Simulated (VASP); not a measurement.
From VASP inputs to the unnamed code: RbCaH3 (strained measured structure)

INCAR

```
LREAL = .FALSE.
LASPH = .TRUE.
LWAVE = .FALSE.
IBRION = -1
NBANDS = 19
NELM = 120
PREC = Accurate
LELF = .TRUE.
ISIF = 2
ENCUT = 520
EDIFF = 1E-7
NSW = 0
ISMEAR = -1
SIGMA = 0.02
GGA = PE
LCHARG = .TRUE.
```

KPOINTS

```
KPOINTS created by Atomic Simulation Environment
0
Gamma
6 6 6
0 0 0
```

KPOINTS_OPT

```
special points
5
Reciprocal
0.0000000000 0.0000000000 0.0000000000 1
0.0000000000 0.5000000000 0.0000000000 1
0.5000000000 0.5000000000 0.0000000000 1
0.5000000000 0.5000000000 0.5000000000 1
0.0000000000 0.5000000000 0.5000000000 1
```

POSCAR

```
Rb Ca H
 1.0000000000000000
     4.5165193057000002    0.0000000000000000    0.0000000000000000
     0.0000000000000000    4.4388351737000002    0.0000000000000000
     0.0000000000000000    0.0000000000000000    4.5165193057000002
 Rb  Ca  H
   1   1   3
Cartesian
  0.0000000000000000  0.0000000000000000  0.0000000000000000
  2.2582596528500001  2.2194175868500001  2.2582596528500001
  0.0000000000000000  2.2194175868500001  2.2582596528500001
  2.2582596528500001  0.0000000000000000  2.2582596528500001
  2.2582596528500001  2.2194175868500001  0.0000000000000000
```

VASP ran with the recommended PBE PAW datasets (22 valence electrons in the cell).

Problem. Write an unnamed-code input for this cell and level of theory.

Solution. 

```yaml
crystal:
  lattice:
    - [4.5165193057, 0.0, 0.0]
    - [0.0, 4.4388351737, 0.0]
    - [0.0, 0.0, 4.5165193057]
  atoms:
    - { symbol: Rb, position: [0.0, 0.0, 0.0] }
    - { symbol: Ca, position: [0.5, 0.5, 0.5] }
    - { symbol: H, position: [0.0, 0.5, 0.5] }
    - { symbol: H, position: [0.5, 0.0, 0.5] }
    - { symbol: H, position: [0.5, 0.5, 0.0] }
kpoints:
  mp_grid: { grid: [6, 6, 6] }
  band_path:
    path:
      - [0.0, 0.0, 0.0]
      - [0.0, 0.5, 0.0]
      - [0.5, 0.5, 0.0]
      - [0.5, 0.5, 0.5]
      - [0.0, 0.5, 0.5]
    npoints: 1
hamiltonian:
  xc: pbe
scf:
  occupations: { method: fermi_dirac, width: 0.02 }
  n_extra_bands: 5
output:
  forces: true
  stress: true
  eigenvalues: true
  write_density: true
  write_potential: true
  elf: true
  volumetric_format: npy
```

Other inputs would serve too.

```csv
,VASP,unnamed code
gap between bands v and c,3.24 eV,3.24 eV
least direct gap,3.24 eV,3.24 eV
pressure,0.9 GPa,0.8 GPa
```

The two codes use different PAW datasets and cutoffs. VASP's cell holds 22 valence electrons and the unnamed code's 22. The unnamed code's stress includes a Pulay correction; VASP's doesn't.

The PBE single point behind this (5 atoms in its input) took 69 s of wall time on one MPI rank of Intel Xeon Platinum 8488C. The command was `mpirun -np 1 vasp_std`. The host was shared with other jobs.
